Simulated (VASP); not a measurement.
# Ga3Pt2 (P-3m1) in VASP: further runs, part 2 of 2

VASP 6.6.1. The steps go on from the part before.

## (5) Single point, r2SCAN

This run uses another cell than the first one, of 15.39 Å³/atom.

POSCAR

```
Ga3Pt2
1.0
    4.1483778700      0.0000000029      0.0000000000
   -2.0741889375      3.5926006185      0.0000000000
    0.0000000000      0.0000000000      5.1627673900
Ga Pt
3 2
Direct
    0.0000000000      0.0000000000      0.0000000000
    0.3333333333      0.6666666667      0.6425166066
    0.6666666667      0.3333333333      0.3574833934
    0.3333333333      0.6666666667      0.1659879066
    0.6666666667      0.3333333333      0.8340120934
```

INCAR.step1

```
  ALGO = Normal
  EDIFF = 1E-4
  ENCUT = 520
  GGA = PE
  ISMEAR = -1
  LASPH = T
  LCHARG = F
  LREAL = F
  LWAVE = T
  NBANDS = 38
  NELM = 60
  PREC = Accurate
  SIGMA = 0.1
```

INCAR.step2

```
  ALGO = Normal
  EDIFF = 1E-7
  ENCUT = 520
  ISIF = 2
  ISMEAR = -1
  ISTART = 1
  LASPH = T
  LCHARG = F
  LMIXTAU = T
  LREAL = F
  LWAVE = F
  METAGGA = R2SCAN
  NBANDS = 38
  NELM = 60
  PREC = Accurate
  SIGMA = 0.1
```

KPOINTS

```
k-points
0
Gamma
  9 9 7
```

Command:

```
> cat potpaw_PBE.64/Ga_d/POTCAR potpaw_PBE.64/Pt/POTCAR > POTCAR
> cp INCAR.step1 INCAR
> mpirun -np 1 vasp_std > vasp.out
> cp INCAR.step2 INCAR
> mpirun -np 1 vasp_std > vasp.out
```

It took 5.6 min on 1 thread of Intel Xeon 6975P-C (Granite Rapids), shared host; peak memory 0.31 GiB.

The run converged. Its results:

```yaml
Free_energy: -140.4177 eV
Pressure: 11.5 GPa
Largest_force: 0.011 eV/Å
Band_gap_on_the_k_mesh: zero (an odd number of electrons rules out a gap without spin polarisation)
```

Forces on the atoms (eV/Å):
```
Ga   0.000  0.000  0.000
Ga   0.000  0.000 -0.011
Ga   0.000  0.000  0.011
Pt   0.000  0.000  0.011
Pt   0.000  0.000 -0.011
```

Stress tensor (GPa, compression positive):
```
11.39  0.00  0.00
 0.00 11.39  0.00
 0.00  0.00 11.63
```

Levels at points of the mesh, in eV from the Fermi level:
```
           k point  band 27  band 28  band 29  band 30  band 31  band 32  band 33  band 34
(0.00, 0.00, 0.00)    -2.47    -2.03     1.91     1.91     2.06     2.91     4.57     4.57
```

Caveat: the cell stands under pressure; the PAW data sets were made with another functional, which shifts forces and pressure a little; spin-orbit coupling is left out, which moves the levels of the heavy elements.

## (6) Single point, r2SCAN

This run uses another cell than the first one, of 15.72 Å³/atom.

POSCAR

```
Ga3Pt2
1.0
    4.1775927618      0.0000000000      0.0000000000
   -2.0887963809      3.6179014584      0.0000000000
    0.0000000000      0.0000000000      5.1991261000
Ga Pt
3 2
Direct
    0.0000000000      0.0000000000      0.0000000000
    0.3333333333      0.6666666667      0.6427678399
    0.6666666667      0.3333333333      0.3572321601
    0.3333333333      0.6666666667      0.1662297602
    0.6666666667      0.3333333333      0.8337702398
```

INCAR.step1

```
  PREC = Accurate
  ENCUT = 520
  ISMEAR = -1
  SIGMA = 0.1
  LREAL = False
  LASPH = True
  NELM = 100
  NBANDS = 38
  GGA = PE
  ALGO = Normal
  EDIFF = 1E-4
  LWAVE = True
  LCHARG = False
```

INCAR.step2

```
  PREC = Accurate
  ENCUT = 520
  EDIFF = 1E-7
  ISMEAR = -1
  SIGMA = 0.1
  LREAL = False
  LASPH = True
  NELM = 100
  ALGO = Normal
  ISIF = 2
  LWAVE = False
  LCHARG = False
  METAGGA = R2SCAN
  LMIXTAU = True
  NBANDS = 38
  ISTART = 1
```

KPOINTS

```
Automatic mesh
0
Gamma
  9 9 7
```

Potentials or basis: VASP PAW PBE potentials, release 64 (Ga_d, Pt).

Command:

```
> cat potpaw_PBE.64/Ga_d/POTCAR potpaw_PBE.64/Pt/POTCAR > POTCAR
> cp INCAR.step1 INCAR
> mpirun -np 1 vasp_std > vasp.out
> cp INCAR.step2 INCAR
> mpirun -np 1 vasp_std > vasp.out
```

OUTCAR:

```text
PREC = Accurate
   ENCUT = 520
   EDIFF = 1E-7
   ISMEAR = -1
   LREAL = False
   LASPH = True
   NELM = 100
   ISIF = 2
   METAGGA = R2SCAN
   ISTART = 1

 ion  position               nearest neighbor table
   1  0.000  0.000  0.000-   4 2.56   5 2.56   5 2.56   4 2.56   5 2.56   4 2.56
   2  0.333  0.667  0.643-   4 2.48   5 2.61   5 2.61   5 2.61   4 2.72   3 2.83   3 2.83   3 2.83

   3  0.667  0.333  0.357-   5 2.48   4 2.61   4 2.61   4 2.61   5 2.72   2 2.83   2 2.83   2 2.83

   4  0.333  0.667  0.166-   2 2.48   1 2.56   1 2.56   1 2.56   3 2.61   3 2.61   3 2.61   2 2.72
                             5 2.97   5 2.97   5 2.97
   5  0.667  0.333  0.834-   3 2.48   1 2.56   1 2.56   1 2.56   2 2.61   2 2.61   2 2.61   3 2.72
                             4 2.97   4 2.97   4 2.97

  LATTYP: Found a hexagonal cell.
 ALAT       =     4.1775927618
 C/A-ratio  =     1.2445267877

  Lattice vectors:

 A1 = (   4.1775927618,   0.0000000000,   0.0000000000)
 A2 = (  -2.0887963809,   3.6179014584,   0.0000000000)
 A3 = (   0.0000000000,   0.0000000000,   5.1991261000)

Analysis of symmetry for initial positions (statically):
=====================================================================
 Subroutine PRICEL returns:
 Original cell was already a primitive cell.

 Routine SETGRP: Setting up the symmetry group for a
 hexagonal supercell.

 Subroutine GETGRP returns: Found 12 space group operations
 (whereof 12 operations were pure point group operations)
 out of a pool of 24 trial point group operations.

The static configuration has the point symmetry D_3d.

Analysis of symmetry for dynamics (positions and initial velocities):
=====================================================================
 Subroutine PRICEL returns:
 Original cell was already a primitive cell.

 Routine SETGRP: Setting up the symmetry group for a
 hexagonal supercell.

 Subroutine GETGRP returns: Found 12 space group operations
 (whereof 12 operations were pure point group operations)
 out of a pool of 24 trial point group operations.

The dynamic configuration has the point symmetry D_3d.

 Subroutine INISYM returns: Found 12 space group operations
 (whereof 12 operations are pure point group operations),
 and found     1 'primitive' translations

----------------------------------------------------------------------------------------

                                     Primitive cell

  volume of cell :      78.5802

  direct lattice vectors                    reciprocal lattice vectors
     4.177592762  0.000000000  0.000000000     0.239372303  0.138201664  0.000000000
    -2.088796381  3.617901458  0.000000000     0.000000000  0.276403327  0.000000000
     0.000000000  0.000000000  5.199126100     0.000000000  0.000000000  0.192340017

  length of vectors
     4.177592762  4.177592762  5.199126100     0.276403327  0.276403327  0.192340017

  position of ions in fractional coordinates (direct lattice)
     0.000000000  0.000000000  0.000000000
     0.333333333  0.666666667  0.642767840
     0.666666667  0.333333333  0.357232160
     0.333333333  0.666666667  0.166229760
     0.666666667  0.333333333  0.833770240

  ion indices of the primitive-cell ions
   primitive index   ion index
                 1           1
                 2           2
[... 31 lines left out ...]
            Coordinates               Weight
  0.000000  0.000000  0.000000      1.000000
  0.111111  0.000000  0.000000      6.000000
  0.222222  0.000000  0.000000      6.000000
  0.333333  0.000000  0.000000      6.000000
  0.444444  0.000000  0.000000      6.000000
  0.111111  0.111111  0.000000      6.000000
[... 16 lines left out ...]
  0.222222  0.111111  0.142857     12.000000
 -0.111111  0.333333  0.142857     12.000000
 [... further k-points ...]
   k-points           NKPTS =     69   k-points in BZ     NKDIM =     69   number of bands    NBANDS=     38
   number of dos      NEDOS =    301   number of ions     NIONS =      5
   total plane-waves  NPLWV =  40960
   dimension x,y,z NGX =    32 NGY =   32 NGZ =   40
   dimension x,y,z NGXF=    64 NGYF=   64 NGZF=   80
   ions per type =               3   2
   NGX,Y,Z   is equivalent  to a cutoff of  12.73, 12.73, 12.79 a.u.
   NGXF,Y,Z  is equivalent  to a cutoff of  25.47, 25.47, 25.58 a.u.
 SYSTEM =  unknown system
   PREC   = accura    normal or accurate (medium, high low for compatibility)
   ISTART =      1    job   : 0-new  1-cont  2-samecut
   ICHARG =      0    charge: 1-file 2-atom 10-const
   ISPIN  =      1    spin polarized calculation?
   LNONCOLLINEAR =      F non collinear calculations
   LSORBIT =      F    spin-orbit coupling
   LASPH  =      T    aspherical Exc in radial PAW
   ENCUT  =  520.0 eV  38.22 Ry    6.18 a.u.   7.77  7.77  9.67*2*pi/ulx,y,z
   NELM   =    100;   NELMIN=  2; NELMDL=  0     # of ELM steps
   EDIFF  = 0.1E-06   stopping-criterion for ELM
   LREAL  =      F    real-space projection
   EDIFFG = 0.1E-05   stopping-criterion for IOM
   NSW    =      0    number of steps for IOM
   IBRION =     -1    ionic relax: 0-MD 1-quasi-New 2-CG
   NFREE  =      0    steps in history (QN), initial steepest desc. (CG)
   ISIF   =      2    stress and relaxation
   ISYM   =      2    0-nonsym 1-usesym 2-fastsym
   POTIM  = 0.5000    time-step for ionic-motion
   TEBEG  =    0.0;   TEEND  =   0.0 temperature during run
   PSTRESS=    0.0 pullay stress
   NELECT =      59.0000    total number of electrons
   NUPDOWN=      -1.0000    fix difference up-down
   EMIN   =  10.00;   EMAX   =-10.00  energy-range for DOS
   EFERMI =   0.00;   METHOD = LEGACY
   ISMEAR =    -1;   SIGMA  =   0.10  broadening in eV -4-tet -1-fermi 0-gaus
   EFERMI_NEDOS =   21; number of points for ismear=-14 and -15
   IALGO  =     38    algorithm
   IMIX   =      4    mixing-type and parameters
     AMIX     =   0.40;   BMIX     =  1.00
     AMIX_MAG =   1.60;   BMIX_MAG =  1.00
  volume/ion in A,a.u.               =      15.72       106.06
  Fermi-wavevector in a.u.,A,eV,Ry     =   1.487948  2.811814 30.123155  2.213989
  Thomas-Fermi vector in A             =   2.601044
   LORBIT       =      0    0 simple, 1 ext, 2 COOP (PROOUT), +10 PAW based schemes
   METAGGA = R2SCAN    functional components
   LHFCALC =     F    Hartree Fock is set to
   AEXX    =    0.0000 exact exchange contribution
   IVDW    =     0    specifies the selected vdW correction
   LEPSILON=     F    determine dielectric tensor
   LRPA    =     F    only Hartree local field effects (RPA)
 non-spin polarized calculation
  energy-cutoff  :      520.00
  volume of cell :       78.58
 maximum number of plane-waves:      2149
 NGX is ok and might be reduce to    32
   NGX = 15   NGY = 15   NGZ = 19

 number of electron      59.0000008 magnetization

 Free energy of the ion-electron system (eV)
  ---------------------------------------------------
  ext. energy  EPLUGINS =         0.00000000
  ---------------------------------------------------
  free energy    TOTEN  =      -140.51238783 eV

  energy without entropy =     -140.47971390  energy(sigma->0) =     -140.49605086

 E-fermi :   8.7780     XC(G=0): -13.5219

 val. band max:        8.7761081153   @ k =   0.0000   0.1111   0.4286
 cond. band min:       8.7997663464   @ k =   0.2222   0.0000   0.1429
 fundamental gap:      0.0236582312
 Fermi energy:         8.7779693029

 k-point     1 :       0.0000    0.0000    0.0000
  band No.  band energies     occupation
      1      -7.1944      2.00000
      2      -7.1944      2.00000
      3      -7.1269      2.00000
      4      -7.1128      2.00000
      5      -7.1127      2.00000
      6      -7.0471      2.00000
[... 973 lines left out ...]
     37      15.9181      0.00000
     38      16.4321      0.00000

 [... further k-points ...]

------------------------ aborting loop because EDIFF is reached ----------------------------------------

  FORCE on cell =-STRESS in cart. coord.  units (eV):
  Direction    XX          YY          ZZ          XY          YZ          ZX
  --------------------------------------------------------------------------------------
  -------------------------------------------------------------------------------------
  Total        3.5256844      3.5256844      3.5764936      0.0000000      0.0000000      0.0000000
  in kB       71.8854222     71.8854222     72.9213752      0.0000000      0.0000000      0.0000000
  external PRESSURE =      72.2307399 kB  Pullay stress =       0.0000000 kB

 VOLUME and BASIS-vectors are now :
 -----------------------------------------------------------------------------
  energy-cutoff  :      520.00
  volume of cell :       78.58
      direct lattice vectors                 reciprocal lattice vectors
     4.177592762  0.000000000  0.000000000     0.239372303  0.138201664  0.000000000
    -2.088796381  3.617901458  0.000000000     0.000000000  0.276403327  0.000000000
     0.000000000  0.000000000  5.199126100     0.000000000  0.000000000  0.192340017

 POSITION                                       TOTAL-FORCE (eV/Angst)
 -----------------------------------------------------------------------------------
      0.00000      0.00000      0.00000        -0.000000      0.000000      0.000000
     -0.00000      2.41193      3.34183         0.000000     -0.000000     -0.016376
      2.08880      1.20597      1.85730        -0.000000      0.000000      0.016376
     -0.00000      2.41193      0.86425        -0.000000      0.000000      0.008298
      2.08880      1.20597      4.33488        -0.000000     -0.000000     -0.008298
 -----------------------------------------------------------------------------------
    total drift:                               -0.000000      0.000000     -0.000000

  FREE ENERGIE OF THE ION-ELECTRON SYSTEM (eV)
  ---------------------------------------------------
  free  energy   TOTEN  =      -140.5123878320 eV

  energy  without entropy=     -140.4797138963  energy(sigma->0) =     -140.49605086
```

It took 5.1 min on 1 thread of Intel Xeon 6975P-C (Granite Rapids), shared host; peak memory 0.32 GiB.

Results:

* Free energy: -140.5124 eV
* Pressure: 7.2 GPa
* Largest force: 0.016 eV/Å
* Band gap on the k mesh: zero (an odd number of electrons rules out a gap without spin polarisation)

Forces in eV/Å, atoms in the order of the input:
```
Ga   0.000  0.000  0.000
Ga   0.000  0.000 -0.016
Ga   0.000  0.000  0.016
Pt   0.000  0.000  0.008
Pt   0.000  0.000 -0.008
```

Levels at points of the mesh, in eV from the Fermi level:
```csv
k point,band 28,band 29,band 30,band 31,band 32,band 33
"(0.00, 0.00, 0.00)",-1.98,1.92,1.92,2.02,2.79,4.51
```

Caveat: the cell stands under pressure; the PAW data sets were made with another functional, which shifts forces and pressure a little; spin-orbit coupling is left out, which moves the levels of the heavy elements.

## (7) Single point, r2SCAN

This run uses another cell than the first one, of 16.37 Å³/atom.

POSCAR

```
Ga3Pt2
1.0
    4.2348271800      0.0000000000      0.0000000000
   -2.1174135900      3.6674679100      0.0000000000
    0.0000000000      0.0000000000      5.2703558600
Ga Pt
3 2
Direct
    0.0000000000      0.0000000000      0.0000000000
    0.3333333300      0.6666666700      0.6434010500
    0.6666666700      0.3333333300      0.3565989500
    0.3333333300      0.6666666700      0.1670268100
    0.6666666700      0.3333333300      0.8329731900
```

INCAR.step1

```
ALGO = Normal
EDIFF = 1E-5
ENCUT = 550
GGA = PE
GGA_COMPAT = False
ISMEAR = -1
LASPH = True
LCHARG = False
LREAL = False
LWAVE = True
NBANDS = 38
NELM = 120
PREC = Accurate
SIGMA = 0.1
```

INCAR.step2

```
ALGO = Normal
EDIFF = 1E-6
ENCUT = 550
GGA_COMPAT = False
ISIF = 2
ISMEAR = -1
ISTART = 1
LASPH = True
LCHARG = False
LMIXTAU = True
LREAL = False
LWAVE = False
METAGGA = R2SCAN
NBANDS = 38
NELM = 120
PREC = Accurate
SIGMA = 0.1
```

KPOINTS

```
k-points
0
Gamma
  9 9 7
```

Potentials or basis: VASP PAW PBE potentials, release 64 (Ga_d, Pt).

Command:

```
> cat potpaw_PBE.64/Ga_d/POTCAR potpaw_PBE.64/Pt/POTCAR > POTCAR
> cp INCAR.step1 INCAR
> mpirun -np 1 vasp_std > vasp.out
> cp INCAR.step2 INCAR
> mpirun -np 1 vasp_std > vasp.out
```

OUTCAR:

```text
EDIFF = 1E-6
   ENCUT = 550
   ISIF = 2
   ISMEAR = -1
   ISTART = 1
   LASPH = True
   LREAL = False
   METAGGA = R2SCAN
   NELM = 120
   PREC = Accurate

 ion  position               nearest neighbor table
   1  0.000  0.000  0.000-   4 2.60   5 2.60   4 2.60   5 2.60   5 2.60   4 2.60
   2  0.333  0.667  0.643-   4 2.51   5 2.64   5 2.64   5 2.64   4 2.76   3 2.87   3 2.87   3 2.87

   3  0.667  0.333  0.357-   5 2.51   4 2.64   4 2.64   4 2.64   5 2.76   2 2.87   2 2.87   2 2.87

[... 1192 lines left out ...]
  -------------------------------------------------------------------------------------
  Total        0.1207134      0.1207134      0.0504810      0.0000000     -0.0000000      0.0000000
  in kB        2.3627852      2.3627852      0.9880898      0.0000000     -0.0000000      0.0000000
  external PRESSURE =       1.9045534 kB  Pullay stress =       0.0000000 kB

 VOLUME and BASIS-vectors are now :
 -----------------------------------------------------------------------------
  energy-cutoff  :      550.00
  volume of cell :       81.85
      direct lattice vectors                 reciprocal lattice vectors
     4.234827180  0.000000000  0.000000000     0.236137145  0.136333845  0.000000000
    -2.117413590  3.667467910  0.000000000     0.000000000  0.272667689  0.000000000
     0.000000000  0.000000000  5.270355860     0.000000000  0.000000000  0.189740508

 POSITION                                       TOTAL-FORCE (eV/Angst)
 -----------------------------------------------------------------------------------
      0.00000      0.00000      0.00000         0.000000      0.000000      0.000000
     -0.00000      2.44498      3.39095         0.000000      0.000000     -0.012208
      2.11741      1.22249      1.87940        -0.000000     -0.000000      0.012208
     -0.00000      2.44498      0.88029         0.000000     -0.000000     -0.008285
      2.11741      1.22249      4.39007         0.000000      0.000000      0.008285
 -----------------------------------------------------------------------------------
    total drift:                               -0.000000      0.000000     -0.000000

  FREE ENERGIE OF THE ION-ELECTRON SYSTEM (eV)
  ---------------------------------------------------
  free  energy   TOTEN  =      -140.5829174353 eV

  energy  without entropy=     -140.5494504097  energy(sigma->0) =     -140.56618392
```

Wall time 16 min (1 thread of Intel Xeon 8259CL, shared host); peak memory 0.34 GiB.

Results:

```yaml
Free_energy: -140.5829 eV
Pressure: 0.2 GPa
Largest_force: 0.012 eV/Å
Band_gap_on_the_k_mesh: zero (an odd number of electrons rules out a gap without spin polarisation)
```

Forces in eV/Å, atoms in the order of the input:
```
Ga   0.000  0.000  0.000
Ga   0.000  0.000 -0.012
Ga   0.000  0.000  0.012
Pt   0.000  0.000 -0.008
Pt   0.000  0.000  0.008
```

Levels at points of the mesh, in eV from the Fermi level:
```
           k point  band 28  band 29  band 30  band 31  band 32  band 33
(0.00, 0.00, 0.00)    -1.89     1.92     1.92     1.95     2.56     4.40
```

Caveat: the PAW data sets were made with another functional, which shifts forces and pressure a little; spin-orbit coupling is left out, which moves the levels of the heavy elements.

## (8) Overview

| cell | k mesh | cutoff (eV) | gap on the mesh (eV) | pressure (GPa) | largest force (eV/Å) |
| --- | --- | --- | --- | --- | --- |
| a = 4.263, b = 4.263, c = 5.305 Å, angles 90.0, 90.0, 120.0°, 5 atoms, atomic positions A | 9 × 9 × 7 | 520 | none | -2.7 | 0.02 |
| a = 4.291, b = 4.291, c = 5.340 Å, angles 90.0, 90.0, 120.0°, 5 atoms, atomic positions B | 9 × 9 × 7 | 520 | none | -5.3 | 0.02 |
| a = 4.235, b = 4.235, c = 5.270 Å, angles 90.0, 90.0, 120.0°, 5 atoms, atomic positions C | 9 × 9 × 6 | 520 | none | 0.2 | 0.02 |
| a = 4.148, b = 4.148, c = 5.163 Å, angles 90.0, 90.0, 120.0°, 5 atoms, atomic positions D | 9 × 9 × 7 | 520 | none | 11.5 | 0.01 |
| a = 4.178, b = 4.178, c = 5.199 Å, angles 90.0, 90.0, 120.0°, 5 atoms, atomic positions E | 9 × 9 × 7 | 520 | none | 7.2 | 0.02 |
| a = 4.235, b = 4.235, c = 5.270 Å, angles 90.0, 90.0, 120.0°, 5 atoms, atomic positions C | 9 × 9 × 7 | 550 | none | 0.2 | 0.01 |

Alike in all rows: task single point; level r2SCAN; potentials or basis VASP PAW PBE potentials, release 64 (Ga_d, Pt); no spin polarisation; smearing fermi-dirac 0.1 eV.

Caveats: the PAW data sets were made with another functional, which shifts forces and pressure a little; spin-orbit coupling is left out, which moves the levels of the heavy elements; the cell stands under pressure (at least some runs); the cell stands under tension (at least some runs).

Absolute energies hang on the potentials; compare differences alone.

The gap in the log of VASP goes by the Fermi energy; the results here count the filled bands.